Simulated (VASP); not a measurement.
# Sn: structure and properties in VASP, part 2 of 3

Aim: relax Sn with PBEsol, compute its properties on that cell and hold them against experiment. The start is a cell from a database of measured crystal structures.

VASP 6.6.1; PBEsol; plane waves and PAW (Sn_d).

Still holding for the runs below: The k-mesh is coarse for a metal.

So far. Step 2 (Relaxing cell and atoms (PBEsol)): It ends with forces that vanish by symmetry and a pressure of 0.00 GPa. The volume lies +3.6 % from that of the database's start. Step 3 (Second relaxation): It ends with forces that vanish by symmetry and a pressure of 0.04 GPa. The volume moved by under 0.01 %: the run met its threshold at the first step. The relaxed cell has a = 6.544 Å (conventional setting).

The database entry behind the starting cell differs from later determinations by our own check (about 0.3 % short, nanocrystals), so it need not match the best structure at ambient conditions.

### 4. Density, ELF and potential (PBEsol)

A single point on the relaxed cell gives a clean self-consistent state, with density, ELF and potential written out.

File INCAR:

```
SYSTEM = Sn
PREC = Accurate
ENCUT = 400
EDIFF = 1E-06
NELM = 100
ISMEAR = 1
SIGMA = 0.2
LREAL = .FALSE.
ALGO = Normal
GGA = PS
NBANDS = 20
LORBIT = 11
LWAVE = .FALSE.
LCHARG = .TRUE.
ISIF = 2
LELF = .TRUE.
LVHAR = .TRUE.
```

File POSCAR:

```
Sn
1.0
    0.0000000000      3.2720116040      3.2720116040
    3.2720116040      0.0000000000      3.2720116040
    3.2720116040      3.2720116040      0.0000000000
Sn
2
Direct
    0.0000000000      0.0000000000      0.0000000000
    0.2500000000      0.2500000000      0.2500000000
```

File KPOINTS:

```
Automatic mesh
0
Gamma
5 5 5
0 0 0
```

Potentials, in the order of the species: Sn_d (PBE family, release 64).

On the command line:

```console
mpirun -np 2 vasp_std
```

The log of the run:

```text
[banner, memory and clock lines left out]
running    2 mpi-ranks, on    1 nodes
 distrk:  each k-point on    2 cores,    1 groups
 distr:  one band on    1 cores,    2 groups

 POSCAR found type information on POSCAR Sn
 POSCAR found :  1 types and       2 ions
 [... a notice as in an earlier step ...]

 LDA part: xc-table for (Slater+PW92), standard interpolation
 POSCAR, INCAR and KPOINTS ok, starting setup
 FFT: planning ... GRIDC
 FFT: planning ... GRID_SOFT
 FFT: planning ... GRID
 WAVECAR not read
 entering main loop
       N       E                     dE             d eps       ncg     rms          rms(c)
[... 1 cycle as in an earlier step ...]
DAV:   2     0.128960412407E+02   -0.19146E+03   -0.18832E+03   408   0.402E+02
DAV:   3    -0.782640922439E+01   -0.20722E+02   -0.20622E+02   468   0.135E+02
DAV:   4    -0.846345602388E+01   -0.63705E+00   -0.63654E+00   444   0.264E+01
DAV:   5    -0.848929885074E+01   -0.25843E-01   -0.25842E-01   568   0.492E+00    0.318E+00
DAV:   6    -0.841918396980E+01    0.70115E-01   -0.41001E-02   532   0.278E+00    0.180E+00
DAV:   7    -0.838550775750E+01    0.33676E-01   -0.53739E-02   448   0.260E+00    0.168E-01
DAV:   8    -0.838667262011E+01   -0.11649E-02   -0.72894E-03   412   0.101E+00    0.572E-02
DAV:   9    -0.838699236708E+01   -0.31975E-03   -0.39865E-04   424   0.135E-01    0.102E-02
DAV:  10    -0.838699932154E+01   -0.69545E-05   -0.18633E-05   540   0.405E-02    0.550E-03
DAV:  11    -0.838700157806E+01   -0.22565E-05   -0.38721E-06   332   0.103E-02    0.818E-04
DAV:  12    -0.838700153459E+01    0.43464E-07   -0.10035E-07   268   0.313E-03
   1 F= -.83870015E+01 E0= -.83869609E+01  d E =-.121958E-03
```

Elapsed: 7.6 s, on 2 MPI ranks of AMD EPYC 7R43, shared host; peak memory 0.21 GiB; 14 s of CPU time.

Parts of OUTCAR (step 4):

```text
 Found     10 irreducible k-points:

   NELECT =      28.0000    total number of electrons

 E-fermi :   5.1243

  Total        0.0156618      0.0156618      0.0156618     -0.0000000      0.0000000     -0.0000000
  in kB        0.3581605      0.3581605      0.3581605     -0.0000000      0.0000000     -0.0000000
  external PRESSURE =       0.3581605 kB  Pullay stress =       0.0000000 kB

 POSITION                                       TOTAL-FORCE (eV/Angst)
 -----------------------------------------------------------------------------------
      0.00000      0.00000      0.00000         0.000000      0.000000     -0.000000
      1.63601      1.63601      1.63601        -0.000000     -0.000000      0.000000
 -----------------------------------------------------------------------------------
    total drift:                                0.000000      0.000000      0.000000

  FREE ENERGIE OF THE ION-ELECTRON SYSTEM (eV)
  ---------------------------------------------------
  free  energy   TOTEN  =        -8.3870015346 eV

  energy  without entropy=       -8.3868795763  energy(sigma->0) =       -8.38696088

[... 17 parts as in an earlier step ...]
```

Numbers from this step:

```
SCF cycles : 12
```

Valence electrons inside each PAW sphere by angular momentum. Sphere charges, by row:

```csv
atom,s (e),p (e),d (e),tot (e)
Sn1,1.162,1.195,9.967,12.32
Sn2,1.162,1.195,9.967,12.32
```

Electrostatic potential energy in the ac plane of a cell with a along [110], b along [-110] and c along [001] of the cube at fractional y = 0.000, with atoms of Sn within 0.2 Å of it. With pseudopotentials it is smooth inside the atoms' cores, unlike the true potential.

Values in eV, 10 rows by 16 columns, each cell a mean:
```
  4   3   1  -3  -5   0   3   4   4   3   1  -3  -5   0   3   4
  3   1 -11 -55 -64 -22   0   3   3   1 -11 -55 -64 -22   0   3
  1   0 -24 -85 -93 -42  -1   1   1   0 -24 -85 -93 -42  -1   1
-27  -8  -7 -38 -45 -14  -4 -22 -27  -8  -7 -38 -45 -14  -4 -22
-89 -38  -2   0  -1  -1 -21 -80 -89 -38  -2   0  -1  -1 -21 -80
-79 -31   0   3   3   1 -17 -70 -79 -31   0   3   3   1 -17 -70
-13  -3   2   3   4   3  -1 -10 -13  -3   2   3   4   3  -1 -10
  2   3   3   4   4   4   3   2   2   3   3   4   4   4   3   2
  4   4   4   4   4   4   4   4   4   4   4   4   4   4   4   4
  4   4   3   3   3   3   4   4   4   4   3   3   3   3   4   4
```
Columns run along a (9.3 Å; values clipped at the 3rd and 97th percentile), rows up along c (6.5 Å), edges of the conventional cell, whose origin can differ from the input's. Atoms in or near the plane, at fractional coordinates: Sn at (0.00, 0.50), Sn at (0.50, 0.50), Sn at (0.25, 0.75), Sn at (0.75, 0.75).

Valence density in the ac plane of a cell with a along [110], b along [-110] and c along [001] of the cube at fractional y = 0.000, with atoms of Sn within 0.2 Å of it. It is the smooth field of the valence electrons, not physical close to the nuclei.

Ten steps, logarithmic in the rise over the least value, from '_' (0 e/Å³) to '@' (11 e/Å³), each cell a mean:
```
________..........________________..........________
______..::------::..____________..::------::..______
____....--**##**==::..________....--**##**==::..____
____..::++%%@@@@**--....______..::++%%@@@@**--....__
....::--++%%@@@@##==::........::--++%%@@@@##==::....
::::::--==##%%%%**--::::::::::::--==##%%%%**--::::::
++==------==++++--------++++==------==++++--------++
%%##==--::::::::::::--**%%%%##==--::::::::::::--**%%
@@%%++--::........::==##@@@@%%++--::........::==##@@
@@%%++::..______..::--##@@@@%%++::..______..::--##@@
##**--....________..::++####**--....________..::++##
==--::..____________..::--==--::..____________..::--
::....________________....::....________________....
..______________________....______________________..
____________________________________________________
____________________________________________________
____________________________________________________
____________..________________________..____________
```
Columns run along a (9.3 Å), rows up along c (6.5 Å), edges of the conventional cell, whose origin can differ from the input's. Atoms in or near the plane, at fractional coordinates: Sn at (0.00, 0.50), Sn at (0.50, 0.50), Sn at (0.25, 0.75), Sn at (0.75, 0.75).

ELF in the ac plane of a cell with a along [110], b along [-110] and c along [001] of the cube at fractional y = 0.000, with atoms of Sn within 0.2 Å of it. It is the smooth field of the valence electrons, not physical close to the nuclei.

Ten even steps from '_' (0.01) to '@' (0.59), each cell a mean:
```
____..--++******++==::________..--++******++==::____
____::++**********++==..______::++**********++==..__
..::==++****==++****++--....::==++****==++****++--..
--==******--..::++****++----==******--..::++****++--
**##%%##**::--..==##%%%%****##%%##**::--..==##%%%%**
**##@@@@##==::--**%%@@%%****##@@@@##==::--**%%@@%%**
**##%%@@%%##****##@@@@##****##%%@@%%##****##@@@@##**
::==##@@@@##****%%@@%%**--::==##@@@@##****%%@@%%**--
--::**##%%##****%%%%##==..--::**##%%##****%%%%##==..
..--******==--==++****==::..--******==--==++****==::
==******==::....--++****====******==::....--++****==
******++::______..==++**********++::______..==++****
****++--..________::==++******++--..________::==++**
====::..____________::--======::..____________::--==
....__________________........__________________....
____________________________________________________
__________........__________________........________
______..::--====--..____________..::--====--..______
```
Columns run along a (9.3 Å), rows up along c (6.5 Å), edges of the conventional cell, whose origin can differ from the input's. Atoms in or near the plane, at fractional coordinates: Sn at (0.00, 0.50), Sn at (0.50, 0.50), Sn at (0.25, 0.75), Sn at (0.75, 0.75).

In this run the pressure is 0.04 GPa, small enough to go on.

### 5. Band structure (PBEsol)

Levels along the symmetry lines show where the bands peak and cross; KPOINTS_OPT computes them in the converged potential.

File INCAR:

```
SYSTEM = Sn
PREC = Accurate
ENCUT = 400
EDIFF = 1E-06
NELM = 100
ISMEAR = 1
SIGMA = 0.2
LREAL = .FALSE.
ALGO = Normal
GGA = PS
NBANDS = 26
LORBIT = 11
LWAVE = .FALSE.
LCHARG = .FALSE.
KPAR = 2
```

POSCAR is that of step 4.

KPOINTS is that of step 4.

File KPOINTS_OPT:

```
Line mode
16
Line-mode
Reciprocal
  0.00000000   0.00000000   0.00000000 GAMMA
  0.50000000   0.00000000   0.50000000 X

  0.50000000   0.00000000   0.50000000 X
  0.50000000   0.25000000   0.75000000 W

  0.50000000   0.25000000   0.75000000 W
  0.37500000   0.37500000   0.75000000 K

  0.37500000   0.37500000   0.75000000 K
  0.00000000   0.00000000   0.00000000 GAMMA

  0.00000000   0.00000000   0.00000000 GAMMA
  0.50000000   0.50000000   0.50000000 L

  0.50000000   0.50000000   0.50000000 L
  0.62500000   0.25000000   0.62500000 U

  0.62500000   0.25000000   0.62500000 U
  0.50000000   0.25000000   0.75000000 W

  0.50000000   0.25000000   0.75000000 W
  0.50000000   0.50000000   0.50000000 L

  0.50000000   0.50000000   0.50000000 L
  0.37500000   0.37500000   0.75000000 K

  0.62500000   0.25000000   0.62500000 U
  0.50000000   0.00000000   0.50000000 X
```

On the command line:

```console
mpirun -np 2 vasp_std
```

The log of the run:

```text
[... set-up lines as in an earlier step ...]
 entering main loop
       N       E                     dE             d eps       ncg     rms          rms(c)
DAV:   1     0.222821914836E+03    0.22282E+03   -0.11747E+04   530   0.131E+03
DAV:   2     0.198245557815E+02   -0.20300E+03   -0.19659E+03   536   0.362E+02
DAV:   3    -0.748986603555E+01   -0.27314E+02   -0.27072E+02   606   0.117E+02
DAV:   4    -0.845538197156E+01   -0.96552E+00   -0.96388E+00   574   0.245E+01
DAV:   5    -0.848923391790E+01   -0.33852E-01   -0.33850E-01   740   0.421E+00    0.318E+00
DAV:   6    -0.841920185178E+01    0.70032E-01   -0.35041E-02   704   0.212E+00    0.180E+00
DAV:   7    -0.838553196826E+01    0.33670E-01   -0.43369E-02   688   0.201E+00    0.169E-01
DAV:   8    -0.838668379997E+01   -0.11518E-02   -0.70566E-03   592   0.758E-01    0.551E-02
DAV:   9    -0.838698708210E+01   -0.30328E-03   -0.42731E-04   560   0.148E-01    0.914E-03
DAV:  10    -0.838699923972E+01   -0.12158E-04   -0.24155E-05   690   0.308E-02    0.629E-03
DAV:  11    -0.838700185559E+01   -0.26159E-05   -0.41587E-06   504   0.168E-02    0.125E-03
DAV:  12    -0.838700152134E+01    0.33425E-06   -0.51667E-07   414   0.946E-03
   1 F= -.83870015E+01 E0= -.83869609E+01  d E =-.121793E-03
 Start KPOINTS_OPT (optional k-point list driver)
k-point batch [1-10\160]
       N       E                     dE             ncg
DAV:   1    -0.724998218351E+03   -0.25443E+04      548
DAV:   2    -0.279145212673E+04   -0.20665E+04      530
DAV:   3    -0.308220350833E+04   -0.29075E+03      566
DAV:   4    -0.309294099806E+04   -0.10737E+02      554
DAV:   5    -0.309332375474E+04   -0.38276E+00      732
DAV:   6    -0.309332742849E+04   -0.36737E-02      586
DAV:   7    -0.309332754218E+04   -0.11369E-03      752
DAV:   8    -0.309332754317E+04   -0.98476E-06      428
[...]
k-point batch [151-160\160]
       N       E                     dE             ncg
DAV:   1    -0.901370290856E+03   -0.85987E+04      548
DAV:   2    -0.292255976160E+04   -0.20212E+04      520
DAV:   3    -0.319108438271E+04   -0.26852E+03      676
DAV:   4    -0.319974422113E+04   -0.86598E+01      576
DAV:   5    -0.320005494702E+04   -0.31073E+00      770
DAV:   6    -0.320005768870E+04   -0.27417E-02      630
DAV:   7    -0.320005778480E+04   -0.96098E-04      788
DAV:   8    -0.320005778565E+04   -0.84871E-06      462
```

Run time: 75 s. Hardware: 2 MPI ranks; peak memory 0.28 GiB; 2.5 min of CPU time.

OUTCAR, selected parts (step 5):

```text
   k-points           NKPTS =     10   k-points in BZ     NKDIM =     10   number of bands    NBANDS=     26

   NELECT =      28.0000    total number of electrons

 E-fermi :   5.1243

 k-point     1 :       0.0000    0.0000    0.0000
  band No.  band energies     occupation
    ...
      8     -15.9540      2.00000
      9     -15.9479      2.00000
     10     -15.9479      2.00000
     11      -5.2244      2.00000
     12       4.3778      2.00000
     13       5.3283     -0.05412
     14       5.3283     -0.05412
     15       5.3283     -0.05412
     16       7.3822     -0.00000
     17       7.3822     -0.00000
    ...

  Total        0.0141661      0.0141661      0.0141661     -0.0000000     -0.0000000      0.0000000
  in kB        0.3239570      0.3239570      0.3239570     -0.0000000     -0.0000000      0.0000000
  external PRESSURE =       0.3239570 kB  Pullay stress =       0.0000000 kB

 POSITION                                       TOTAL-FORCE (eV/Angst)
 -----------------------------------------------------------------------------------
      0.00000      0.00000      0.00000         0.000000      0.000000      0.000000
      1.63601      1.63601      1.63601        -0.000000     -0.000000     -0.000000
 -----------------------------------------------------------------------------------
    total drift:                                0.000000      0.000000      0.000000

  FREE ENERGIE OF THE ION-ELECTRON SYSTEM (eV)
  ---------------------------------------------------
  free  energy   TOTEN  =        -8.3870015213 eV

  energy  without entropy=       -8.3868797286  energy(sigma->0) =       -8.38696092

[... 11 parts as in an earlier step ...]

[... 5 further parts left out ...]
```

Spin-orbit coupling is off here; with elements this heavy it splits and shifts levels by tenths of an eV or more.

This step gave:

```
bands    : 26
pressure : 0.03240 GPa
```

Electronic bands along the path, in eV, zero at the Fermi level; # counts the bands kept:

```csv
point,#1,#2,#3,#4,#5,#6,#7,#8
Γ,-10.35,-0.75,0.20,0.20,0.20,2.26,2.26,2.26
0.53 of the way,-9.46,-4.30,-1.54,-1.54,1.00,2.14,5.07,5.07
X,-7.33,-7.33,-2.27,-2.27,0.90,0.90,7.66,7.66
0.53 of the way,-7.30,-7.30,-2.62,-2.62,1.88,1.88,5.99,5.99
W,-7.28,-7.28,-2.84,-2.84,3.43,3.43,4.09,4.09
0.47 of the way,-7.60,-6.97,-3.07,-2.38,2.08,3.47,4.91,4.93
K,-7.73,-6.86,-3.17,-1.92,1.17,3.40,5.73,6.02
0.47 of the way,-9.38,-4.62,-2.26,-0.63,1.52,3.39,3.57,4.24
Γ,-10.35,-0.75,0.20,0.20,0.20,2.26,2.26,2.26
0.47 of the way,-9.85,-3.69,-0.47,-0.47,0.42,3.08,3.08,4.24
L,-8.77,-6.11,-0.97,-0.97,0.01,3.31,3.31,5.66
0.47 of the way,-8.51,-6.19,-2.50,-1.35,1.35,3.32,4.18,5.79
U,-7.73,-6.86,-3.17,-1.92,1.17,3.40,5.73,6.02
0.53 of the way,-7.60,-6.97,-3.07,-2.38,2.08,3.47,4.91,4.93
W,-7.28,-7.28,-2.84,-2.84,3.43,3.43,4.09,4.09
0.47 of the way,-8.31,-6.30,-2.84,-1.73,2.01,3.03,4.90,5.44
L,-8.77,-6.11,-0.97,-0.97,0.01,3.31,3.31,5.66
0.47 of the way,-8.51,-6.19,-2.50,-1.35,1.35,3.32,4.18,5.79
K,-7.73,-6.86,-3.17,-1.92,1.17,3.40,5.73,6.02
jump to U,-7.73,-6.86,-3.17,-1.92,1.17,3.40,5.73,6.02
0.47 of the way,-7.44,-7.20,-2.72,-2.17,0.98,1.80,6.78,7.02
X,-7.33,-7.33,-2.27,-2.27,0.90,0.90,7.66,7.66
```

There is no gap at this level.

(Continued in part 3 of 3.)

[Lines on the potential files, build, host, timing and source positions are cut from VASP's logs without a mark.]

[Logs are printed without paths, hosts, clocks, repeated set-up lines and the standing remarks that a program may print on its own settings, such as how far it seeks lower states.]

[Hosts, paths, dates, database ids (printed as entryN), source tags and the programs' standing remarks are cut or masked in the printed files.]

[A measured line is paired with the nearest computed mode of its activity, which favours agreement.]

[In band tables of VASP the shares of atoms and orbitals are scaled to a sum of 1 inside the atoms' spheres.]
